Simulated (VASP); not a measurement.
# MgPd in VASP: further runs

Runs on MgPd. Level: r2SCAN. Tasks: single point.

Program: VASP 6.6.1. These are calculated values, not measurements. Logs are shortened: lines on timing, memory, paths and dates and some standing lists are left out, and cuts for length are marked.

## (1) The cell of the first run

The cell holds layers a few Å apart, 4 atoms: a = 3.160 Å, b = 3.160 Å, c = 6.820 Å, α = 90.00°, β = 90.00°, γ = 90.00°.

## (2) Single point, r2SCAN

Input file POSCAR:

```
MgPd
1.0
    3.1600000000      0.0000000000      0.0000000000
    0.0000000000      3.1600000000      0.0000000000
    0.0000000000      0.0000000000      6.8200000000
Mg Pd
2 2
Direct
    0.0000000000      0.0000000000      0.0000000000
    0.0000000000      0.0000000000      0.4633431085
    0.5000000000      0.5000000000      0.2316715543
    0.5000000000      0.5000000000      0.6950146628
```

Input file INCAR.step1:

```
ALGO = Normal ; EDIFF = 1E-5
ENCUT = 580 ; GGA = PE
GGA_COMPAT = F ; ISMEAR = 0
LASPH = T ; LCHARG = F
LREAL = F ; LWAVE = T
NBANDS = 20 ; NELM = 120
NELMDL = -8 ; PREC = Accurate
SIGMA = 0.15
```

Input file INCAR.step2:

```
ALGO = Normal ; EDIFF = 1E-6
ENCUT = 580 ; GGA_COMPAT = F
ISIF = 2 ; ISMEAR = 0
ISTART = 1 ; LASPH = T
LCHARG = F ; LMIXTAU = T
LREAL = F ; LWAVE = F
METAGGA = R2SCAN ; NBANDS = 20
NELM = 120 ; PREC = Accurate
SIGMA = 0.15
```

Input file KPOINTS:

```
k-points
0
Gamma
  5 5 3
```

Potentials or basis: VASP PAW PBE potentials, release 64 (Mg, Pd).

Launch:

```console
> cat potpaw_PBE.64/Mg/POTCAR potpaw_PBE.64/Pd/POTCAR > POTCAR
> cp INCAR.step1 INCAR
> mpirun -np 1 vasp_std > vasp.out
> cp INCAR.step2 INCAR
> mpirun -np 1 vasp_std > vasp.out
```

OUTCAR:

```text
EDIFF = 1E-6
   ENCUT = 580
   ISIF = 2
   ISMEAR = 0
   ISTART = 1
   LASPH = T
   LREAL = F
   METAGGA = R2SCAN
   NELM = 120
   PREC = Accurate

 ion  position               nearest neighbor table
   1  0.000  0.000  0.000-   3 2.74   3 2.74   3 2.74   3 2.74   4 3.05   4 3.05   4 3.05   4 3.05
                             2 3.16
   2  0.000  0.000  0.463-   3 2.74   3 2.74   3 2.74   3 2.74   4 2.74   4 2.74   4 2.74   4 2.74
                             1 3.16
   3  0.500  0.500  0.232-   2 2.74   2 2.74   2 2.74   2 2.74   1 2.74   1 2.74   1 2.74   1 2.74
                             4 3.16
   4  0.500  0.500  0.695-   2 2.74   2 2.74   2 2.74   2 2.74   1 3.05   1 3.05   1 3.05   1 3.05
                             3 3.16

  LATTYP: Found a simple tetragonal cell.
 ALAT       =     3.1600000000
 C/A-ratio  =     2.1582278481

  Lattice vectors:

 A1 = (   3.1600000000,   0.0000000000,   0.0000000000)
 A2 = (   0.0000000000,   3.1600000000,   0.0000000000)
 A3 = (   0.0000000000,   0.0000000000,   6.8200000000)

Analysis of symmetry for initial positions (statically):
=====================================================================
 Subroutine PRICEL returns:
 Original cell was already a primitive cell.

 Routine SETGRP: Setting up the symmetry group for a
 simple tetragonal supercell.

 Subroutine GETGRP returns: Found  8 space group operations
 (whereof  8 operations were pure point group operations)
 out of a pool of 16 trial point group operations.

The static configuration has the point symmetry C_4v.

Analysis of symmetry for dynamics (positions and initial velocities):
=====================================================================
 Subroutine PRICEL returns:
 Original cell was already a primitive cell.

 Routine SETGRP: Setting up the symmetry group for a
 simple tetragonal supercell.

 Subroutine GETGRP returns: Found  8 space group operations
 (whereof  8 operations were pure point group operations)
 out of a pool of 16 trial point group operations.

The dynamic configuration has the point symmetry C_4v.

 Subroutine INISYM returns: Found  8 space group operations
 (whereof  8 operations are pure point group operations),
 and found     1 'primitive' translations

----------------------------------------------------------------------------------------

                                     Primitive cell

  volume of cell :      68.1018

  direct lattice vectors                    reciprocal lattice vectors
     3.160000000  0.000000000  0.000000000     0.316455696  0.000000000  0.000000000
     0.000000000  3.160000000  0.000000000     0.000000000  0.316455696  0.000000000
     0.000000000  0.000000000  6.820000000     0.000000000  0.000000000  0.146627566

  length of vectors
     3.160000000  3.160000000  6.820000000     0.316455696  0.316455696  0.146627566

  position of ions in fractional coordinates (direct lattice)
     0.000000000  0.000000000  0.000000000
     0.000000000  0.000000000  0.463343108
     0.500000000  0.500000000  0.231671554
     0.500000000  0.500000000  0.695014663

  ion indices of the primitive-cell ions
   primitive index   ion index
                 1           1
                 2           2
                 3           3
                 4           4

----------------------------------------------------------------------------------------

 KPOINTS: k-points

Automatic generation of k-mesh.
 Grid dimensions read from file:
 generate k-points for:    5    5    3

 Generating k-lattice:

  Cartesian coordinates                     Fractional coordinates (reciprocal lattice)
     0.063291139  0.000000000  0.000000000     0.200000000  0.000000000  0.000000000
     0.000000000  0.063291139  0.000000000     0.000000000  0.200000000  0.000000000
     0.000000000  0.000000000  0.048875855     0.000000000  0.000000000  0.333333333

  Length of vectors
     0.063291139  0.063291139  0.048875855

  Shift w.r.t. Gamma in fractional coordinates (k-lattice)
     0.000000000  0.000000000  0.000000000

 Subroutine IBZKPT returns following result:
 ===========================================

 Found     12 irreducible k-points:

 Following reciprocal coordinates:
            Coordinates               Weight
  0.000000  0.000000  0.000000      1.000000
  0.200000  0.000000  0.000000      4.000000
  0.400000  0.000000  0.000000      4.000000
  0.200000  0.200000  0.000000      4.000000
  0.400000  0.200000  0.000000      8.000000
  0.400000  0.400000  0.000000      4.000000
  0.000000  0.000000  0.333333      2.000000
  0.200000  0.000000  0.333333      8.000000
  0.400000  0.000000  0.333333      8.000000
  0.200000  0.200000  0.333333      8.000000
  0.400000  0.200000  0.333333     16.000000
  0.400000  0.400000  0.333333      8.000000
   k-points           NKPTS =     12   k-points in BZ     NKDIM =     12   number of bands    NBANDS=     20
   number of dos      NEDOS =    301   number of ions     NIONS =      4
   total plane-waves  NPLWV =  42336
   dimension x,y,z NGX =    28 NGY =   28 NGZ =   54
   dimension x,y,z NGXF=    56 NGYF=   56 NGZF=  108
   ions per type =               2   2
   NGX,Y,Z   is equivalent  to a cutoff of  14.73, 14.73, 13.16 a.u.
   NGXF,Y,Z  is equivalent  to a cutoff of  29.46, 29.46, 26.33 a.u.
 SYSTEM =  unknown system
   PREC   = accura    normal or accurate (medium, high low for compatibility)
   ISTART =      1    job   : 0-new  1-cont  2-samecut
   ICHARG =      0    charge: 1-file 2-atom 10-const
   ISPIN  =      1    spin polarized calculation?
   LNONCOLLINEAR =      F non collinear calculations
   LSORBIT =      F    spin-orbit coupling
   LASPH  =      T    aspherical Exc in radial PAW
   ENCUT  =  580.0 eV  42.63 Ry    6.53 a.u.   6.21  6.21 13.39*2*pi/ulx,y,z
   NELM   =    120;   NELMIN=  2; NELMDL=  0     # of ELM steps
   EDIFF  = 0.1E-05   stopping-criterion for ELM
   LREAL  =      F    real-space projection
[... 7 lines left out ...]
   TEBEG  =    0.0;   TEEND  =   0.0 temperature during run
   PSTRESS=    0.0 pullay stress
   NELECT =      24.0000    total number of electrons
   NUPDOWN=      -1.0000    fix difference up-down
   EMIN   =  10.00;   EMAX   =-10.00  energy-range for DOS
   EFERMI =   0.00;   METHOD = LEGACY
   ISMEAR =     0;   SIGMA  =   0.15  broadening in eV -4-tet -1-fermi 0-gaus
   EFERMI_NEDOS =   21; number of points for ismear=-14 and -15
   IALGO  =     38    algorithm
   IMIX   =      4    mixing-type and parameters
     AMIX     =   0.40;   BMIX     =  1.00
     AMIX_MAG =   1.60;   BMIX_MAG =  1.00
  volume/ion in A,a.u.               =      17.03       114.89
  Fermi-wavevector in a.u.,A,eV,Ry     =   1.156358  2.185200 18.193226  1.337164
  Thomas-Fermi vector in A             =   2.292979
   LORBIT       =      0    0 simple, 1 ext, 2 COOP (PROOUT), +10 PAW based schemes
   METAGGA = R2SCAN    functional components
   LHFCALC =     F    Hartree Fock is set to
   AEXX    =    0.0000 exact exchange contribution
   IVDW    =     0    specifies the selected vdW correction
   LEPSILON=     F    determine dielectric tensor
   LRPA    =     F    only Hartree local field effects (RPA)
 non-spin polarized calculation
 Gauss-broadening in eV      SIGMA  =   0.15
  energy-cutoff  :      580.00
  volume of cell :       68.10
 maximum number of plane-waves:      2168
 NGX is ok and might be reduce to    28
   NGX = 13   NGY = 13   NGZ = 27

 number of electron      23.9999993 magnetization

 Free energy of the ion-electron system (eV)
  ---------------------------------------------------
  ext. energy  EPLUGINS =         0.00000000
  ---------------------------------------------------
  free energy    TOTEN  =       -56.92881210 eV

  energy without entropy =      -56.91498526  energy(sigma->0) =      -56.92189868

 E-fermi :   6.2428     XC(G=0): -11.6358

 val. band max:        6.1768403153   @ k =   0.4000   0.2000   0.0000
 cond. band min:       6.3549762795   @ k =   0.0000   0.0000   0.3333
 fundamental gap:      0.1781359642
 Fermi energy:         6.2428012782

 k-point     1 :       0.0000    0.0000    0.0000
  band No.  band energies     occupation
      1      -1.7092      2.00000
      2       0.8744      2.00000
      3       1.7465      2.00000
      4       2.0152      2.00000
      5       2.2536      2.00000
      6       2.5178      2.00000
[... 12 lines left out ...]
     19      16.0544      0.00000
     20      17.1202      0.00000

 k-point     2 :       0.2000    0.0000    0.0000
  band No.  band energies     occupation
      1      -1.0343      2.00000
      2       1.4181      2.00000
      3       1.7089      2.00000
      4       2.0225      2.00000
      5       2.3037      2.00000
      6       2.8396      2.00000
[... 12 lines left out ...]
     19      15.1004      0.00000
     20      17.8198      0.00000

 k-point     3 :       0.4000    0.0000    0.0000
  band No.  band energies     occupation
      1       0.5747      2.00000
      2       1.2432      2.00000
      3       2.0030      2.00000
      4       2.5919      2.00000
      5       2.6295      2.00000
      6       2.9598      2.00000
[... 12 lines left out ...]
     19      16.7165      0.00000
     20      18.6293      0.00000

 k-point     4 :       0.2000    0.2000    0.0000
  band No.  band energies     occupation
      1      -0.3888      2.00000
      2       1.6794      2.00000
      3       1.9287      2.00000
      4       2.2781      2.00000
      5       2.5717      2.00000
      6       2.6271      2.00000
[... 12 lines left out ...]
     19      14.5733      0.00000
     20      15.2556      0.00000

 k-point     5 :       0.4000    0.2000    0.0000
  band No.  band energies     occupation
      1       1.0787      2.00000
      2       1.4402      2.00000
      3       2.0522      2.00000
      4       2.4908      2.00000
      5       2.5418      2.00000
      6       2.7744      2.00000
[... 12 lines left out ...]
     19      15.6899      0.00000
     20      15.9814      0.00000

 k-point     6 :       0.4000    0.4000    0.0000
  band No.  band energies     occupation
      1       1.1608      2.00000
      2       1.7099      2.00000
      3       1.8779      2.00000
      4       2.1425      2.00000
      5       2.3343      2.00000
      6       3.1921      2.00000
[... 12 lines left out ...]
     19      12.6884      0.00000
     20      13.5820      0.00000

 k-point     7 :       0.0000    0.0000    0.3333
  band No.  band energies     occupation
      1      -1.3603      2.00000
      2      -0.0120      2.00000
      3       1.7600      2.00000
      4       1.9779      2.00000
      5       2.4829      2.00000
      6       2.4998      2.00000
[... 12 lines left out ...]
     19      15.9438      0.00000
     20      15.9438      0.00000

 k-point     8 :       0.2000    0.0000    0.3333
  band No.  band energies     occupation
      1      -0.6991      2.00000
      2       0.5418      2.00000
      3       1.9312      2.00000
      4       2.1910      2.00000
      5       2.4121      2.00000
      6       2.8679      2.00000
[... 12 lines left out ...]
     19      16.3626      0.00000
     20      16.8584      0.00000

 k-point     9 :       0.4000    0.0000    0.3333
  band No.  band energies     occupation
      1       0.8296      2.00000
      2       1.2991      2.00000
      3       1.9908      2.00000
      4       2.2852      2.00000
      5       2.6181      2.00000
      6       2.9607      2.00000
[... 12 lines left out ...]
     19      17.2913      0.00000
     20      18.1206      0.00000

 k-point    10 :       0.2000    0.2000    0.3333
  band No.  band energies     occupation
      1      -0.0746      2.00000
      2       1.0068      2.00000
      3       2.2728      2.00000
      4       2.2804      2.00000
      5       2.6684      2.00000
      6       2.7257      2.00000
[... 12 lines left out ...]
     19      16.1478      0.00000
     20      17.2605      0.00000

 k-point    11 :       0.4000    0.2000    0.3333
  band No.  band energies     occupation
      1       1.2404      2.00000
      2       1.5253      2.00000
      3       2.1737      2.00000
      4       2.4176      2.00000
      5       2.5757      2.00000
      6       2.7787      2.00000
[... 12 lines left out ...]
     19      14.5857      0.00000
     20      15.3239      0.00000

 k-point    12 :       0.4000    0.4000    0.3333
  band No.  band energies     occupation
      1       1.1904      2.00000
      2       1.7824      2.00000
      3       2.0160      2.00000
      4       2.1912      2.00000
      5       2.5492      2.00000
      6       2.8909      2.00000
[... 12 lines left out ...]
     19      13.6867      0.00000
     20      14.2778      0.00000

------------------------ aborting loop because EDIFF is reached ----------------------------------------

  FORCE on cell =-STRESS in cart. coord.  units (eV):
  Direction    XX          YY          ZZ          XY          YZ          ZX
  --------------------------------------------------------------------------------------
  -------------------------------------------------------------------------------------
  Total       -2.7639062     -2.7639062     -2.1590920      0.0000000     -0.0000000      0.0000000
  in kB      -65.0242495    -65.0242495    -50.7952609      0.0000000     -0.0000000      0.0000000
  external PRESSURE =     -60.2812533 kB  Pullay stress =       0.0000000 kB

 VOLUME and BASIS-vectors are now :
 -----------------------------------------------------------------------------
  energy-cutoff  :      580.00
  volume of cell :       68.10
      direct lattice vectors                 reciprocal lattice vectors
     3.160000000  0.000000000  0.000000000     0.316455696  0.000000000  0.000000000
     0.000000000  3.160000000  0.000000000     0.000000000  0.316455696  0.000000000
     0.000000000  0.000000000  6.820000000     0.000000000  0.000000000  0.146627566

 POSITION                                       TOTAL-FORCE (eV/Angst)
 -----------------------------------------------------------------------------------
      0.00000      0.00000      0.00000        -0.000000     -0.000000     -1.014072
      0.00000      0.00000      3.16000         0.000000     -0.000000      0.496507
      1.58000      1.58000      1.58000        -0.000000     -0.000000     -0.130892
      1.58000      1.58000      4.74000        -0.000000      0.000000      0.648458
 -----------------------------------------------------------------------------------
    total drift:                                0.000000      0.000000     -0.000256

  FREE ENERGIE OF THE ION-ELECTRON SYSTEM (eV)
  ---------------------------------------------------
  free  energy   TOTEN  =       -56.9288121011 eV

  energy  without entropy=      -56.9149852637  energy(sigma->0) =      -56.92189868
```

Run time: 3.3 min. Hardware: 1 thread of AMD EPYC 7R13, shared host; peak memory 0.18 GiB.

Results:

```yaml
Free_energy: -56.9288 eV
Largest_force: 1.014 eV/Å
Band_gap_on_the_k_mesh: zero (bands 12 and 13 overlap by 1.87 eV)
```

Forces in eV/Å, atoms in the order of the input:
```
Mg   0.000  0.000 -1.014
Mg   0.000  0.000  0.497
Pd   0.000  0.000 -0.131
Pd   0.000  0.000  0.648
```

Caveat: the k points lie up to 0.40 Å⁻¹ apart, too coarse for converged energies and pressures of a metal; the PAW data sets were made with another functional, which shifts forces and pressure a little.

(Continued in part 2 of 2.)

The gap in the log of VASP goes by the Fermi energy; the results here count the filled bands.